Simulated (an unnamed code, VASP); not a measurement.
## Bi (Bismuth): VASP beside the unnamed code

Aim: how closely do two programs agree when they are given the same cell, functional and k mesh? The cell is taken from a series of runs on this material, whose earlier steps may have relaxed, scaled, displaced or heated it; both programs get it as it stands.

Method: plane waves, with VASP 6.6.1 beside it; PBEsol, in the unnamed code.

### Step 1. The starting structure

The structure is trigonal, space group R-3m (No. 166). The conventional cell has a = 4.345 Å, b = 4.345 Å, c = 12.296 Å, α = 90.00°, β = 90.00°, γ = 120.00°. Nearest to Bi lie 3 Bi at 3.05 Å.

### Step 2. VASP: zone-centre phonons, PBEsol

Second derivatives magnify differences that forces hide, and they need a tight electronic threshold.

Lines of VASP's logs that name or quote its potential files are left out.

Contents of INCAR:

```
SYSTEM = Bi
PREC = Accurate
ENCUT = 500
EDIFF = 1E-08
NELM = 120
ISMEAR = 1
SIGMA = 0.2
LREAL = .FALSE.
ALGO = Normal
GGA = PS
NBANDS = 21
LORBIT = 11
LWAVE = .FALSE.
LCHARG = .FALSE.
ISIF = 2
IBRION = 8
LASPH = .TRUE.
GGA_COMPAT = .FALSE.
KPAR = 2
```

Contents of POSCAR:

```
Bi
1.0
    2.1722603515      1.2541550987      4.0986797041
   -2.1722603515      1.2541550987      4.0986797041
    0.0000000000     -2.5083101974      4.0986797041
Bi
2
Direct
    0.2369372973      0.2369372973      0.2369372973
    0.7630627027      0.7630627027      0.7630627027
```

Contents of KPOINTS:

```
Automatic mesh
0
Gamma
12 12 12
0 0 0
```

PAW data sets: Bi_d (PBE family, release 64).

Started as:

```bash
$ mpirun -np 2 vasp_std
```

Numbers of over 12 decimals in the logs are rounded to 6 here.

Log:

```text
[banner, memory and clock lines left out]
running    2 mpi-ranks, on    1 nodes
 distrk:  each k-point on    1 cores,    2 groups
 distr:  one band on    1 cores,    1 groups

 POSCAR found type information on POSCAR Bi
 POSCAR found :  1 types and       2 ions
|                                                                             |
|               ----> ADVICE to this user running VASP <----                  |
|                                                                             |
|     You enforced a specific xc type in the INCAR file but a different       |
|     [... a line on the potential file left out ...]
|     I HOPE YOU KNOW WHAT YOU ARE DOING!                                     |
|                                                                             |

 LDA part: xc-table for (Slater+PW92), standard interpolation
 POSCAR, INCAR and KPOINTS ok, starting setup
 FFT: planning ... GRIDC
 FFT: planning ... GRID_SOFT
 FFT: planning ... GRID
 WAVECAR not read
 entering main loop
       N       E                     dE             d eps       ncg     rms          rms(c)
DAV:   1     0.300951247369E+03    0.30095E+03   -0.16100E+04  7943   0.171E+03
DAV:   2     0.164439564210E+02   -0.28451E+03   -0.27847E+03  8013   0.441E+02
DAV:   3    -0.770507243508E+01   -0.24149E+02   -0.23830E+02  9432   0.145E+02
DAV:   4    -0.853817697570E+01   -0.83310E+00   -0.83225E+00  9592   0.295E+01
DAV:   5    -0.857624414074E+01   -0.38067E-01   -0.38066E-01 11429   0.565E+00    0.111E+00
DAV:   6    -0.856237226881E+01    0.13872E-01   -0.21211E-02 10192   0.165E+00    0.643E-01
DAV:   7    -0.855674556995E+01    0.56267E-02   -0.16063E-02 10072   0.143E+00    0.120E-01
DAV:   8    -0.855673421953E+01    0.11350E-04   -0.19749E-03  9225   0.535E-01    0.171E-02
DAV:   9    -0.855674079065E+01   -0.65711E-05   -0.99700E-05 11776   0.928E-02    0.109E-02
DAV:  10    -0.855673943532E+01    0.13553E-05   -0.60781E-06  9726   0.167E-02    0.213E-03
DAV:  11    -0.855673958987E+01   -0.15455E-06   -0.45883E-07 10581   0.504E-03    0.823E-04
DAV:  12    -0.855673952076E+01    0.69109E-07   -0.99962E-08  8389   0.212E-03    0.226E-04
DAV:  13    -0.855673950117E+01    0.19585E-07   -0.14859E-08  7469   0.979E-04    0.130E-04
DAV:  14    -0.855673951880E+01   -0.17622E-07   -0.18450E-09  5349   0.374E-04    0.321E-05
DAV:  15    -0.855673952290E+01   -0.41055E-08   -0.50840E-10  5044   0.282E-04
   1 F= -.85567395E+01 E0= -.85568373E+01  d E =0.293349E-03
 Linear response reoptimize wavefunctions to high precision
DAV:   1    -0.855673952398E+01   -0.10741E-08   -0.18002E-10  5209   0.175E-04
DAV:   2    -0.855673952401E+01   -0.36380E-10   -0.77157E-11  4804   0.951E-05
 Linear response DOF=           2
 Linear response progress:
  Degree of freedom:   1/  2
       N       E                     dE             d eps       ncg     rms          rms(c)
RMM:   1    -0.327268343289E+00   -0.32727E+00    0.25365E-01 48327   0.851E+00
RMM:   2    -0.335794980563E+00   -0.85266E-02   -0.20565E-02 62385   0.119E+00    0.424E-02
RMM:   3    -0.336015654573E+00   -0.22067E-03   -0.16896E-03 66585   0.333E-01    0.244E-02
RMM:   4    -0.335898532943E+00    0.11712E-03   -0.14044E-04 68713   0.103E-01    0.559E-03
RMM:   5    -0.335908098174E+00   -0.95652E-05   -0.17596E-05 64973   0.331E-02    0.249E-03
RMM:   6    -0.335917911645E+00   -0.98135E-05   -0.37024E-06 67619   0.149E-02    0.965E-04
RMM:   7    -0.335918171355E+00   -0.25971E-06   -0.11125E-06 67582   0.473E-03    0.363E-04
RMM:   8    -0.335913555448E+00    0.46159E-05   -0.30523E-07 69557   0.166E-03    0.981E-05
RMM:   9    -0.335912001532E+00    0.15539E-05    0.10034E-07 69833   0.676E-04    0.277E-05
RMM:  10    -0.335911871803E+00    0.12973E-06    0.11470E-07 71953   0.298E-04    0.114E-05
RMM:  11    -0.335911854213E+00    0.17590E-07    0.12029E-07 72374   0.154E-04    0.953E-06
RMM:  12    -0.335911612767E+00    0.24145E-06    0.76328E-08 68545   0.883E-05    0.195E-06
RMM:  13    -0.335911609378E+00    0.33895E-08    0.39573E-08 72676   0.506E-05    0.197E-06
 first order change of Fermi-energy  -0.13067E-04
 force on displaced ion       1 direction 1 :  -2.423  -0.000   0.000
 Linear response progress:
  Degree of freedom:   2/  2
       N       E                     dE             d eps       ncg     rms          rms(c)
RMM:   1    -0.331796783634E+00   -0.33180E+00    0.21788E-01 10529   0.836E+00
RMM:   2    -0.340326701959E+00   -0.85299E-02   -0.20193E-02 13596   0.118E+00    0.466E-02
RMM:   3    -0.340478520278E+00   -0.15182E-03   -0.16083E-03 14530   0.328E-01    0.263E-02
RMM:   4    -0.340335280129E+00    0.14324E-03   -0.14435E-04 14761   0.109E-01    0.655E-03
RMM:   5    -0.340341938030E+00   -0.66579E-05   -0.18704E-05 14920   0.342E-02    0.323E-03
RMM:   6    -0.340347180437E+00   -0.52424E-05   -0.33277E-06 13216   0.158E-02    0.990E-04
RMM:   7    -0.340345575814E+00    0.16046E-05   -0.51326E-07 14706   0.580E-03    0.630E-04
RMM:   8    -0.340341473377E+00    0.41024E-05   -0.65031E-08 12826   0.207E-03    0.106E-04
RMM:   9    -0.340340651498E+00    0.82188E-06   -0.15962E-08 15272   0.957E-04    0.667E-05
RMM:  10    -0.340340232589E+00    0.41891E-06   -0.25709E-08 14959   0.360E-04    0.367E-05
RMM:  11    -0.340339936069E+00    0.29652E-06   -0.11847E-08 14607   0.183E-04    0.959E-06
RMM:  12    -0.340339961287E+00   -0.25218E-07    0.12793E-08 15443   0.993E-05    0.310E-06
RMM:  13    -0.340339976054E+00   -0.14767E-07    0.15374E-08 14879   0.574E-05    0.146E-06
RMM:  14    -0.340339961200E+00    0.14854E-07    0.12948E-08 15869   0.388E-05    0.894E-07
RMM:  15    -0.340339951924E+00    0.92759E-08    0.10987E-08 13866   0.317E-05    0.276E-07
 first order change of Fermi-energy  -0.93633E+00
 force on displaced ion       1 direction 3 :   0.000  -0.000  -3.317
 Linear response finished
```

OUTCAR, selected parts (step 2):

```text
ion  position               nearest neighbor table
   1  0.237  0.237  0.237-   2 3.05   2 3.05   2 3.05   2 3.45   2 3.45   2 3.45
   2  0.763  0.763  0.763-   1 3.05   1 3.05   1 3.05   1 3.45   1 3.45   1 3.45

  LATTYP: Found a trigonal (rhomboedric) cell.
 ALAT       =     4.8052882706
 COS(alpha) =     0.5912903856

 Subroutine GETGRP returns: Found 12 space group operations
 (whereof 12 operations were pure point group operations)

The static configuration has the point symmetry D_3d.

 Found    189 irreducible k-points:

   k-points           NKPTS =    189   k-points in BZ     NKDIM =    189   number of bands    NBANDS=     21

   dimension x,y,z NGX =    36 NGY =   36 NGZ =   36
   dimension x,y,z NGXF=    72 NGYF=   72 NGZF=   72

   ENCUT  =  500.0 eV  36.75 Ry    6.06 a.u.   8.76  8.76  8.76*2*pi/ulx,y,z

   NELECT =      30.0000    total number of electrons

 k-points in reciprocal lattice and weights: Automatic mesh
   0.00000000  0.00000000  0.00000000       0.001
   0.08333333  0.00000000  0.00000000       0.003
   0.16666667  0.00000000  0.00000000       0.003
   0.25000000 -0.00000000  0.00000000       0.003
   0.33333333  0.00000000  0.00000000       0.003
   0.41666667 -0.00000000  0.00000000       0.003
   0.50000000 -0.00000000  0.00000000       0.002
   0.08333333  0.08333333  0.00000000       0.003
   0.16666667  0.08333333  0.00000000       0.007
[...]
-0.41666667  0.50000000  0.41666667       0.003
   0.50000000  0.50000000  0.50000000       0.001

 average (electrostatic) potential at core
       1-103.8144       2-103.8144

  Total        1.0086221      1.0086221     -0.0254961     -0.0000000      0.0000000      0.0000000
  in kB       24.1201879     24.1201879     -0.6097141     -0.0000000      0.0000000      0.0000000
  external PRESSURE =      15.8768872 kB  Pullay stress =       0.0000000 kB

  energy-cutoff  :      500.00
  volume of cell :       67.00
      direct lattice vectors                 reciprocal lattice vectors
     2.172260351  1.254155099  4.098679704     0.230174988  0.132891591  0.081327002
    -2.172260351  1.254155099  4.098679704    -0.230174988  0.132891591  0.081327002
     0.000000000 -2.508310197  4.098679704     0.000000000 -0.265783182  0.081327002

 POSITION                                       TOTAL-FORCE (eV/Angst)
 -----------------------------------------------------------------------------------
      0.00000      0.00000      2.91339         0.000000      0.000000      0.002074
      0.00000      0.00000      9.38265         0.000000      0.000000     -0.002074
 -----------------------------------------------------------------------------------
    total drift:                                0.000000      0.000000     -0.000000

 Eigenvectors and eigenvalues of the dynamical matrix
 ----------------------------------------------------

   1 f  =    2.785454 THz    17.501525 2PiTHz   92.912750 cm-1    11.519708 meV
             X         Y         Z           dx          dy          dz
      0.000000  0.000000  2.913390     0.000000    0.000000   -0.707107
      0.000000  0.000000  9.382649     0.000000    0.000000    0.707107

   2 f  =    2.380455 THz    14.956843 2PiTHz   79.403446 cm-1     9.844768 meV
             X         Y         Z           dx          dy          dz
      0.000000  0.000000  2.913390    -0.000001    0.707107    0.000000
      0.000000  0.000000  9.382649     0.000001   -0.707107    0.000000

   3 f  =    2.380455 THz    14.956843 2PiTHz   79.403446 cm-1     9.844768 meV
             X         Y         Z           dx          dy          dz
      0.000000  0.000000  2.913390    -0.707107   -0.000001   -0.000000
      0.000000  0.000000  9.382649     0.707107    0.000001    0.000000

   4 f  =    0.000000 THz     0.000000 2PiTHz    0.000001 cm-1     0.000000 meV
             X         Y         Z           dx          dy          dz
      0.000000  0.000000  2.913390     0.114988    0.697695    0.000000
      0.000000  0.000000  9.382649     0.114988    0.697695    0.000000

   5 f  =    0.000000 THz     0.000000 2PiTHz    0.000000 cm-1     0.000000 meV
             X         Y         Z           dx          dy          dz
      0.000000  0.000000  2.913390     0.000000   -0.000000    0.707107
      0.000000  0.000000  9.382649     0.000000    0.000000    0.707107

   6 f/i=    0.000000 THz     0.000000 2PiTHz    0.000001 cm-1     0.000000 meV
             X         Y         Z           dx          dy          dz
      0.000000  0.000000  2.913390    -0.697695    0.114988    0.000000
      0.000000  0.000000  9.382649    -0.697695    0.114988    0.000000

 ELASTIC MODULI CONTR FROM IONIC RELAXATION (kBar)
 Direction    XX          YY          ZZ          XY          YZ          ZX
 --------------------------------------------------------------------------------
 XX        -317.6033    -94.8346   -225.9660      0.0000    183.1459     -0.0000
 YY         -94.8346   -317.6033   -225.9660     -0.0000   -183.1459      0.0000
 ZZ        -225.9660   -225.9660   -247.6039     -0.0000     -0.0000      0.0000
 XY           0.0000     -0.0000     -0.0000   -111.3844     -0.0000    182.1035
 YZ         183.1459   -183.1459     -0.0000     -0.0000   -301.1412      0.0000
 ZX          -0.0000      0.0000      0.0000    182.1035      0.0000   -297.7231
 --------------------------------------------------------------------------------
```

### Step 3. The unnamed code: zone-centre phonons, PBEsol

The unnamed code runs on its PAW soft_1 files.

The same cell, functional, mesh and smearing now go to the unnamed code, which takes its cutoff from its data sets.

Contents of input.yaml:

```yaml
crystal:
  lattice:
    - [2.1722603515, 1.2541550987, 4.0986797041]
    - [-2.1722603515, 1.2541550987, 4.0986797041]
    - [0.0, -2.5083101974, 4.0986797041]
  atoms:
    - { symbol: Bi, position: [0.2369372973, 0.2369372973, 0.2369372973] }
    - { symbol: Bi, position: [0.7630627027, 0.7630627027, 0.7630627027] }
kpoints:
  mp_grid: { grid: [12, 12, 12] }
hamiltonian:
  xc: pbesol
  pseudopotentials: { kind: paw, paw: { folder: soft_1 }, xc_functional: pbe }
scf:
  occupations: { method: methfessel_paxton, width: 0.2 }
output:
  eigenvalues: true
phonons:
  method: dfpt
```

Started as:

```bash
$ dft run input.yaml --threads 4 --pin off --max-ram 10240MiB --backend cpu --events-out ev --progress --plain --runs-dir out
```

Log:

```text
Engine: dft, aarch64-unknown-linux-gnu
Pseudopotentials: kind: paw
Pseudopotential: Bi, paw, valence charge 15, recommended cutoff 420 eV (normal), soft_1/Bi.paw
Functional definition: PBEsol
  exchange = pbesol_x
  correlation = pbesol_c
Crystal: 2 atoms, lattice volume = 66.997 Å³
Basis set: ecut = 420 eV, 1309 PW (Γ), exchange–correlation on 72×72×72 points (8 copies of the dense FFT grid, shifted against one another)
Bands: 19, of which v1, the nominal top of the filled ones, is band 15 counted from 1 (14 counted from 0)
Symmetry: 12 space group operations
k-points: 476 of 1728 (irreducible under 2 space group operations, time reversal used)
Non-local potential: Bi, projectors of the file, l = 0: 2, l = 1: 2, l = 2: 2, l = 3: 1
PAW form: soft (Blöchl's): semilocal exchange-correlation on the pseudo side does not see the compensation charge
PAW frozen core: Bi, regenerated for the run's functional, and the local potential with it (the file was generated under x = pbe(κ = 0.804, μ = 0.219515), c = pbe(β = 0.066725))
PAW one-centre angular grid: Bi, 590 points (default); XC on 64 Gauss nodes
Initial density: superposition of atomic densities (chi_scale 0.1, normalization cell)
Initial wavefunctions: pseudopotential atomic-orbital guess
Functional: x = pbesol(κ = 0.804, μ = 0.123457), c = pbesol(β = 0.046)
SCF iter   1: F=—  HF=-24488.898675 eV  |F-HF|=—  |Δ(HF+E_count)|=         —  Δρ=1.18e-2  dr2=8.18e-2  ethr=3.10e-3  ⟨swp⟩=5.5  Hψ=43886  notcnv=0
preconditioner: auto → Kerker (q_TF=auto, 2.386 Å⁻¹)  [metal: Δε(μ)=0.030 eV  Ē_g=20.286 eV  σ=0.200 eV  W_gap=0.12  n_scr=14 (ndim 8)  ℏωp=24.8 eV  f_vac=0.000  D(μ)=0.59/eV (n_scr^D=0)]
SCF iter   2: F=—  HF=-24488.888737 eV  |F-HF|=—  |Δ(HF+E_count)|=   9.94e-3  S|Δr|=    0.00e0  Δρ=7.59e-3  dr2=3.68e-2  ethr=2.73e-4  ⟨swp⟩=1.0  Hψ=12852  notcnv=0
SCF iter   3: F=—  HF=-24488.883240 eV  |F-HF|=—  |Δ(HF+E_count)|=   5.50e-3  S|Δr|=    0.00e0  Δρ=9.49e-4  dr2=9.89e-4  ethr=1.23e-4  ⟨swp⟩=2.2  Hψ=16241  notcnv=0
SCF iter   4: F=—  HF=-24488.883154 eV  |F-HF|=—  |Δ(HF+E_count)|=   8.62e-5  S|Δr|=    0.00e0  Δρ=3.87e-4  dr2=1.35e-4  ethr=3.30e-6  ⟨swp⟩=2.0  Hψ=16196  notcnv=0
SCF iter   5: F=—  HF=-24488.883135 eV  |F-HF|=—  |Δ(HF+E_count)|=   1.83e-5  S|Δr|=    0.00e0  Δρ=1.47e-4  dr2=2.39e-5  ethr=4.52e-7  ⟨swp⟩=2.0  Hψ=15971  notcnv=0
SCF iter   6: F=—  HF=-24488.883138 eV  |F-HF|=—  |Δ(HF+E_count)|=   2.39e-6  S|Δr|=    0.00e0  Δρ=2.51e-5  dr2=7.90e-7  ethr=7.95e-8  ⟨swp⟩=2.9  Hψ=16276  notcnv=0
SCF iter   7: F=—  HF=-24488.883138 eV  |F-HF|=—  |Δ(HF+E_count)|=   2.24e-7  S|Δr|=    0.00e0  Δρ=7.73e-6  dr2=8.63e-8  ethr=2.63e-9  ⟨swp⟩=2.0  Hψ=11245  notcnv=0
SCF iter   8: F=—  HF=-24488.883138 eV  |F-HF|=—  |Δ(HF+E_count)|=  1.46e-11  S|Δr|=    0.00e0  Δρ=1.82e-6  dr2=3.93e-9  ethr=2.88e-10  ⟨swp⟩=2.5  Hψ=14033  notcnv=0
SCF iter   9: F=—  HF=-24488.883138 eV  |F-HF|=—  |Δ(HF+E_count)|=  1.02e-10  S|Δr|=    0.00e0  Δρ=4.38e-7  dr2=3.25e-10  ethr=1.31e-11  ⟨swp⟩=2.0  Hψ=11430  notcnv=0
SCF iter  10: F=—  HF=-24488.883138 eV  |F-HF|=—  |Δ(HF+E_count)|=  4.00e-11  S|Δr|=    0.00e0  Δρ=1.44e-7  dr2=2.74e-11  ethr=1.08e-12  ⟨swp⟩=2.0  Hψ=10417  notcnv=0
SCF iter  11: F=-24488.883138 eV  HF=-24488.883138 eV  |F-HF|=0.00e0  |Δ(HF+E_count)|=  3.64e-12  S|Δr|=    0.00e0  Δρ=4.12e-8  dr2=1.48e-12  ethr=1.00e-12  ⟨swp⟩=5.3  Hψ=35125  notcnv=0
SCF 1 converged in 11 iterations: F = -24488.883138 eV  dr2 = 1.48e-12
  greatest PAW one-centre occupation: 0.988 electrons in one spin orbital (limit 2), on the Bi atom at site 1 (counted from 0), in its partial waves of l = 2
DFPT response loops at Γ: preconditioner auto → Kerker (q_TF=auto, 2.386 Å⁻¹) (partly filled bands, converged f_vac=0.000); β = 1.00, the filter's whole step (`scf.mixing.beta` (0.50) is not read by the response loops under this deck's `scf.mixing.preconditioner`; to damp them name `kerker` or `kerker_dos`, under which they read `scf.mixing.beta`, and type it under 1.00, their step now; both keys bind the ground state too); Broyden in place of MSR1
SCF converged after 11 iterations
Stability not checked: this state was not tested for a lower state beside it, because cold or Methfessel-Paxton smearing, or corrected tetrahedra, fill the levels in a way that the test cannot read (fill_not_monotonic; see scf.lower_state_search)
Free energy (F): -24488.883138 eV
Harris-Foulkes:  -24488.883138 eV  (|F-HF|=0.00e0)
Internal energy: -24488.883421 eV  (E = F + TS)
E sigma→0 (E₀):  -24488.883208 eV
Entropy (-TS):   0.000284 eV (0.142 meV/atom)
Fermi energy:    10.374865 eV
--- Per-component energies (eV) ---
  E_band       = -200.380935
  E_kinetic    = 509.883143
  E_local      = -2638.396066  (includes V_loc(G=0)·N_el)
  E_nonlocal   = 820.710776
  E_hartree    = 980.804061
  E_xc         = -301.060644
  E_vxc        = -262.233018  (∫ρ·V_xc dr)
  E_paw        = -21019.319688  (= ΣΔE_a)
  E_vpaw       = -591.954314  (= ΣTr[D̂ρ^β])
  E_aug_tail   = 0.000415  (compensation charges beyond the density's cutoff)
  E_ewald      = -2841.685007
  E_core_change = 0.179589  (= ΣΔE_core)
  E_smearing   = 0.000284  (= −TS)
  E_closure    = -0.000000  (closes the sum)
  Σ components = -24488.883138   (vs F -24488.883138, Δ=0.00e0)
--- Band table (eV; the first three rows and the last of 476) ---
  k-point 0: bands = [... 11 lower, 2.9031, 8.0840, 9.4424, 9.4424, 13.1714, 13.4025, 13.4025, 15.6286]
  k-point 1: bands = [... 11 lower, 2.7530, 8.1555, 9.3465, 9.4238, 12.9616, 13.1373, 13.2132, 15.5298]
  k-point 2: bands = [... 11 lower, 2.3310, 8.3276, 9.1677, 9.3802, 12.1311, 12.7482, 12.7988, 15.3528]
  k-point 475: bands = [... 11 lower, -0.0055, 10.0025, 10.1526, 10.1526, 11.2770, 11.2770, 11.3200, 17.1749]
--- Phonons (Γ-DFPT): 2 representative perturbations + reference, on 476 of 1728 k-points (Σ response iterations 6) ---
  k mesh reduced under 2 symmetry operations, with k and −k counted as one. Each operation leaves every solved perturbation unchanged. A smaller set is not used because it would not reduce the number of displacements times k-points to solve
  ASR residual: 1.468e-5 → 0.000e0 eV/Å²; symmetrization residual: 1.389e-5 eV/Å²
  ASR residual per site (eV/Å²): 1.47e-5 1.47e-5
  Γ frequencies (cm⁻¹): 0.00 0.00 0.00 79.26 79.26 92.57
  non-analytic LO–TO correction: not included (Born effective charges unavailable; polar crystals: no LO–TO splitting at Γ)
```

Run time: 50 s. Hardware: 4 threads of Arm Neoverse V1, shared host; peak memory 1.8 GiB.

### Step 4. Comparison

Known differences besides the potentials themselves: the cutoff is 420 eV in the unnamed code and 500 eV in VASP; the unnamed code makes its cores anew for this functional, VASP keeps those of its PBE data sets. Total energies have different zeros and are not compared.

Both answers:

| quantity | unnamed code | VASP | difference |
| --- | --- | --- | --- |
| optical mode 1 to 2 (cm⁻¹) | 79.3 | 79.4 | -0.18 % |
| optical mode 3 (cm⁻¹) | 92.6 | 92.9 | -0.37 % |

Modes are paired by rising frequency, not by their patterns, so a pair may set unlike modes beside each other; they are those without the splitting of longitudinal modes.

### Step 5. Outcome

| Quantity | Value |
| --- | --- |
| r.m.s. difference of the optical zone-centre modes, each program's sorted by frequency (zone-centre phonons, PBEsol) | 0.23 cm⁻¹ |

In words: The r.m.s. difference of the optical zone-centre modes, each program's sorted by frequency is 0.23 cm⁻¹ (zone-centre phonons, PBEsol). How closely two codes agree says nothing of how well the functional describes the real material.

[Lines on the potential files, build, host, timing and source positions are cut from VASP's logs without a mark.]

[Logs are printed without paths, hosts, clocks, repeated set-up lines and the standing remarks that a program may print on its own settings, such as how far it seeks lower states.]

[Hosts, paths, dates, database ids (printed as entryN), source tags and the programs' standing remarks are cut or masked in the printed files.]

[VASP runs that did not converge can be left out without a line of their own.]
